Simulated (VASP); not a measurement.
# ZrPbO3 (Pm-3m) in VASP: dielectric tensor with PBEsol+D4

Aim: the dielectric tensor of ZrPbO3 with PBEsol+D4.

All numbers are computed with VASP 6.6.1; they aren't measurements. Logs are shortened: lines on timing, memory, paths and dates and some standing lists are left out, and cuts for length are marked.

### 1 The cell of the first run

Symmetry: Pm-3m, No. 221, cubic system. The conventional cell has a = 4.209 Å, b = 4.209 Å, c = 4.209 Å, α = 90.00°, β = 90.00°, γ = 90.00°. Within 2.8 Å of Zr (site symmetry m-3m) lie 6 O at 2.10 Å. Within 3.9 Å of Pb (site symmetry m-3m) lie 12 O at 2.98 Å and 8 Zr at 3.65 Å. O (site symmetry 4/mmm) has 2 Zr at 2.10 Å within 2.8 Å.

### 2 Dielectric tensor, PBEsol+D4

INCAR reads:

```
ALGO     = Normal         # electronic algorithm
EDIFF    = 1E-8           # SCF threshold, eV
ENCUT    = 520            # plane-wave cutoff, eV
GGA      = PS             # functional
GGA_COMPAT= F            
ISIF     = 2              # what is computed and relaxed
ISMEAR   = 0              # smearing method
IVDW     = 13             # dispersion correction
LASPH    = T              # aspherical terms in the spheres
LCHARG   = F              # write CHGCAR
LEPSILON = T              # dielectric tensor by DFPT
LREAL    = F              # projectors in reciprocal space
LWAVE    = F              # write WAVECAR
NELM     = 120            # most SCF steps
PREC     = Accurate       # precision mode
SIGMA    = 0.01           # smearing width, eV
```

KPOINTS reads:

```
k-points
0
Gamma
  5 5 5
```

POSCAR reads:

```
ZrPbO3
1.0
    4.2089330000      0.0000000000      0.0000000000
    0.0000000000      4.2089330000      0.0000000000
    0.0000000000      0.0000000000      4.2089330000
Zr Pb O
1 1 3
Direct
    0.0000000000      0.0000000000      0.0000000000
    0.5000000000      0.5000000000      0.5000000000
    0.5000000000      0.0000000000      0.0000000000
    0.0000000000      0.0000000000      0.5000000000
    0.0000000000      0.5000000000      0.0000000000
```

Potentials or basis: VASP PAW PBE potentials, release 64 (Zr_sv, Pb_d, O).

The run is started by

```
cat potpaw_PBE.64/Zr_sv/POTCAR potpaw_PBE.64/Pb_d/POTCAR potpaw_PBE.64/O/POTCAR > POTCAR
mpirun -np 1 vasp_std > vasp.out
```

OUTCAR:

```text
EDIFF = 1E-8
   ENCUT = 520
   GGA = PS
   ISIF = 2
   ISMEAR = 0
   IVDW = 13
   LASPH = T
   LEPSILON = T
   LREAL = F
   NELM = 120
   PREC = Accurate

 ion  position               nearest neighbor table
   1  0.000  0.000  0.000-   3 2.10   4 2.10   5 2.10   4 2.10   5 2.10   3 2.10   2 3.65   2 3.65
                             2 3.65   2 3.65   2 3.65   2 3.65   2 3.65   2 3.65
   2  0.500  0.500  0.500-   3 2.98   4 2.98   5 2.98   3 2.98   5 2.98   3 2.98   4 2.98   3 2.98
                             4 2.98   5 2.98   5 2.98   4 2.98   1 3.65   1 3.65   1 3.65   1 3.65
   3  0.500  0.000  0.000-   1 2.10   1 2.10   2 2.98   2 2.98   2 2.98   2 2.98
   4  0.000  0.000  0.500-   1 2.10   1 2.10   2 2.98   2 2.98   2 2.98   2 2.98
   5  0.000  0.500  0.000-   1 2.10   1 2.10   2 2.98   2 2.98   2 2.98   2 2.98

  LATTYP: Found a simple cubic cell.
 ALAT       =     4.2089330000

  Lattice vectors:

 A1 = (   4.2089330000,   0.0000000000,   0.0000000000)
 A2 = (   0.0000000000,   4.2089330000,   0.0000000000)
 A3 = (   0.0000000000,   0.0000000000,   4.2089330000)

Analysis of symmetry for initial positions (statically):
=====================================================================
 Subroutine PRICEL returns:
 Original cell was already a primitive cell.

 Routine SETGRP: Setting up the symmetry group for a
 simple cubic supercell.

 Subroutine GETGRP returns: Found 48 space group operations
 (whereof 48 operations were pure point group operations)
 out of a pool of 48 trial point group operations.

The static configuration has the point symmetry O_h .

Analysis of symmetry for dynamics (positions and initial velocities):
=====================================================================
 Subroutine PRICEL returns:
 Original cell was already a primitive cell.

 Routine SETGRP: Setting up the symmetry group for a
 simple cubic supercell.

 Subroutine GETGRP returns: Found 48 space group operations
 (whereof 48 operations were pure point group operations)
 out of a pool of 48 trial point group operations.

The dynamic configuration has the point symmetry O_h .

 Subroutine INISYM returns: Found 48 space group operations
 (whereof 48 operations are pure point group operations),
 and found     1 'primitive' translations

----------------------------------------------------------------------------------------

                                     Primitive cell

  volume of cell :      74.5617

  direct lattice vectors                    reciprocal lattice vectors
     4.208933000  0.000000000  0.000000000     0.237589907  0.000000000  0.000000000
     0.000000000  4.208933000  0.000000000     0.000000000  0.237589907  0.000000000
     0.000000000  0.000000000  4.208933000     0.000000000  0.000000000  0.237589907

  length of vectors
     4.208933000  4.208933000  4.208933000     0.237589907  0.237589907  0.237589907

  position of ions in fractional coordinates (direct lattice)
     0.000000000  0.000000000  0.000000000
     0.500000000  0.500000000  0.500000000
     0.500000000  0.000000000  0.000000000
     0.000000000  0.000000000  0.500000000
     0.000000000  0.500000000  0.000000000

  ion indices of the primitive-cell ions
   primitive index   ion index
                 1           1
                 2           2
                 3           3
                 4           4
                 5           5

----------------------------------------------------------------------------------------

 KPOINTS: k-points

Automatic generation of k-mesh.
 Grid dimensions read from file:
 generate k-points for:    5    5    5

 Generating k-lattice:

  Cartesian coordinates                     Fractional coordinates (reciprocal lattice)
     0.047517981  0.000000000  0.000000000     0.200000000  0.000000000  0.000000000
[... 72 lines left out ...]
   IVDW    =    13    specifies the selected vdW correction
   LEPSILON=     T    determine dielectric tensor
   LRPA    =     F    only Hartree local field effects (RPA)
 non-spin polarized calculation
 Gauss-broadening in eV      SIGMA  =   0.01
  energy-cutoff  :      520.00
  volume of cell :       74.56
 maximum number of plane-waves:      2022
 NGX is ok and might be reduce to    32
   NGX = 15   NGY = 15   NGZ = 15

--------------------------------------- Ionic step        1  -------------------------------------------

 number of electron      43.9999989 magnetization

 E-fermi :   5.0131     XC(G=0): -11.0289

 val. band max:        4.8266594964   @ k =   0.4000   0.4000   0.4000
 cond. band min:       7.5211146497   @ k =   0.4000   0.0000   0.0000
 fundamental gap:      2.6944551533
 Fermi energy:         5.0131102733

 k-point     1 :       0.0000    0.0000    0.0000
  band No.  band energies     occupation
      1     -42.0959      2.00000
      2     -20.2690      2.00000
      3     -20.2690      2.00000
      4     -20.2690      2.00000
      5     -11.6391      2.00000
      6     -11.2886      2.00000
[... 279 lines left out ...]
     25      10.1459      0.00000
     26      11.5234      0.00000

  FORCE on cell =-STRESS in cart. coord.  units (eV):
  Direction    XX          YY          ZZ          XY          YZ          ZX
  --------------------------------------------------------------------------------------
  -------------------------------------------------------------------------------------
  Total      -3.45598    -3.45598    -3.45598    -0.00000    -0.00000    -0.00000
  in kB     -74.26184   -74.26184   -74.26184    -0.00000    -0.00000    -0.00000
  external pressure =      -74.26 kB  Pullay stress =        0.00 kB

 VOLUME and BASIS-vectors are now :
 -----------------------------------------------------------------------------
  energy-cutoff  :      520.00
  volume of cell :       74.56
      direct lattice vectors                 reciprocal lattice vectors
     4.208933000  0.000000000  0.000000000     0.237589907  0.000000000  0.000000000
     0.000000000  4.208933000  0.000000000     0.000000000  0.237589907  0.000000000
     0.000000000  0.000000000  4.208933000     0.000000000  0.000000000  0.237589907

 POSITION                                       TOTAL-FORCE (eV/Angst)
 -----------------------------------------------------------------------------------
      0.00000      0.00000      0.00000         0.000000      0.000000      0.000000
      2.10447      2.10447      2.10447         0.000000      0.000000      0.000000
      2.10447      0.00000      0.00000         0.000000      0.000000      0.000000
      0.00000      0.00000      2.10447         0.000000      0.000000      0.000000
      0.00000      2.10447      0.00000         0.000000      0.000000      0.000000
 -----------------------------------------------------------------------------------
    total drift:                                0.000000      0.000000     -0.000000

  FREE ENERGIE OF THE ION-ELECTRON SYSTEM (eV)
  ---------------------------------------------------
  free  energy   TOTEN  =       -41.7028599299 eV

  energy  without entropy=      -41.7028599299  energy(sigma->0) =      -41.70285993

 HEAD OF MICROSCOPIC STATIC DIELECTRIC TENSOR (INDEPENDENT PARTICLE, excluding Hartree and local field effects)
 ------------------------------------------------------
           7.225497     0.000000     0.000000
          -0.000000     7.225497    -0.000000
           0.000000     0.000000     7.225497
 ------------------------------------------------------

 Free energy of the ion-electron system (eV)
  ---------------------------------------------------
  ---------------------------------------------------
  free energy    TOTEN  =        -1.30878023 eV

  energy without entropy =       -1.30878023

------------------------ aborting loop because EDIFF is reached ----------------------------------------

  DFT-D4 for vdW energy calculation

  Edisp (eV):   -0.68517
[... 7 lines left out ...]
  Edisp (eV):   -0.68517

--------------------------------------- Ionic step        3  -------------------------------------------

 Free energy of the ion-electron system (eV)
  ---------------------------------------------------
  ---------------------------------------------------
  free energy    TOTEN  =        -1.30878431 eV

  energy without entropy =       -1.30878431

------------------------ aborting loop because EDIFF is reached ----------------------------------------

  DFT-D4 for vdW energy calculation

  Edisp (eV):   -0.68517

 PIEZOELECTRIC TENSOR FIELD DIRECTION 3  (e Angst)
 -----------------------------------------------------------------------------
     0.00811  0.00000  0.00000           ( -0.00007  0.00000 -0.00000)
     0.00000  0.00811 -0.00000           (  0.00000 -0.00007  0.00000)
     0.00000  0.00000 -0.01428           ( -0.00000  0.00000  0.00003)

 PIEZOELECTRIC TENSOR FIELD DIRECTION 3  (C/m^2)
 -----------------------------------------------------------------------------
     0.00174  0.00000  0.00000
     0.00000  0.00174 -0.00000
     0.00000  0.00000 -0.00307

 MACROSCOPIC STATIC DIELECTRIC TENSOR (including local field effects in DFT)
 ------------------------------------------------------
           6.990948     0.000000     0.000000
           0.000000     6.990948    -0.000000
           0.000000    -0.000000     6.990948
 ------------------------------------------------------

 PIEZOELECTRIC TENSOR (including local field effects)  for field in x, y, z        (e  Angst)
          XX          YY          ZZ          XY          YZ          ZX
  --------------------------------------------------------------------------------
  x     0.00000     0.00000     0.00000     0.00000     0.00000     0.00000
  y     0.00000     0.00000     0.00000     0.00000     0.00000     0.00000
  z     0.00000     0.00000     0.00000     0.00000     0.00000     0.00000

 PIEZOELECTRIC TENSOR (including local field effects)  for field in x, y, z        (C/m^2)
          XX          YY          ZZ          XY          YZ          ZX
  --------------------------------------------------------------------------------
  x     0.00000     0.00000     0.00000     0.00000     0.00000     0.00000
  y     0.00000     0.00000     0.00000     0.00000     0.00000     0.00000
  z     0.00000     0.00000     0.00000     0.00000     0.00000     0.00000

 BORN EFFECTIVE CHARGES (including local field effects) (in |e|, cummulative output)
 ---------------------------------------------------------------------------------
 ion    1
    1     5.94784    -0.00000    -0.00000
    2     0.00000     5.94784     0.00000
    3     0.00000     0.00000     5.94784
 ion    2
    1     3.90413    -0.00000    -0.00000
    2    -0.00000     3.90413    -0.00000
    3    -0.00000    -0.00000     3.90413
 ion    3
    1    -4.95968    -0.00000     0.00000
    2     0.00000    -2.44614     0.00000
    3     0.00000    -0.00000    -2.44614
 ion    4
    1    -2.44614     0.00000     0.00000
    2     0.00000    -2.44614     0.00000
    3     0.00000     0.00000    -4.95968
 ion    5
    1    -2.44614     0.00000    -0.00000
    2     0.00000    -4.95968     0.00000
    3    -0.00000     0.00000    -2.44614
```

Run time: 6.3 min. Hardware: 1 thread of Intel Xeon Platinum 8375C at 2.90GHz (Ice Lake), shared host; peak memory 0.27 GiB.

Results:

- Band gap on the k mesh: 2.69 eV (least direct gap 2.98 eV)
- Electronic dielectric tensor (diagonal): 6.99
- Born charges (mean of the diagonal): Zr +5.95; Pb +3.90; O -3.28 e
- Dispersion energy per atom: -0.137 eV

Electronic dielectric tensor:
```
6.99 0.00 0.00
0.00 6.99 0.00
0.00 0.00 6.99
```

Born effective charge tensors (e):
atom 1, Zr
```
5.95 0.00 0.00
0.00 5.95 0.00
0.00 0.00 5.95
```
atom 2, Pb
```
3.90 0.00 0.00
0.00 3.90 0.00
0.00 0.00 3.90
```
atom 3, O
```
-4.96  0.00  0.00
 0.00 -2.45  0.00
 0.00  0.00 -2.45
```
atom 4, O
```
-2.45  0.00  0.00
 0.00 -2.45  0.00
 0.00  0.00 -4.96
```
atom 5, O
```
-2.45  0.00  0.00
 0.00 -4.96  0.00
 0.00  0.00 -2.45
```

Caveat: the PAW data sets were made with another functional, which shifts forces and pressure a little; spin-orbit coupling is left out, which moves the levels of the heavy elements; an odd mesh through Γ misses points on the zone boundary, where band edges can lie.
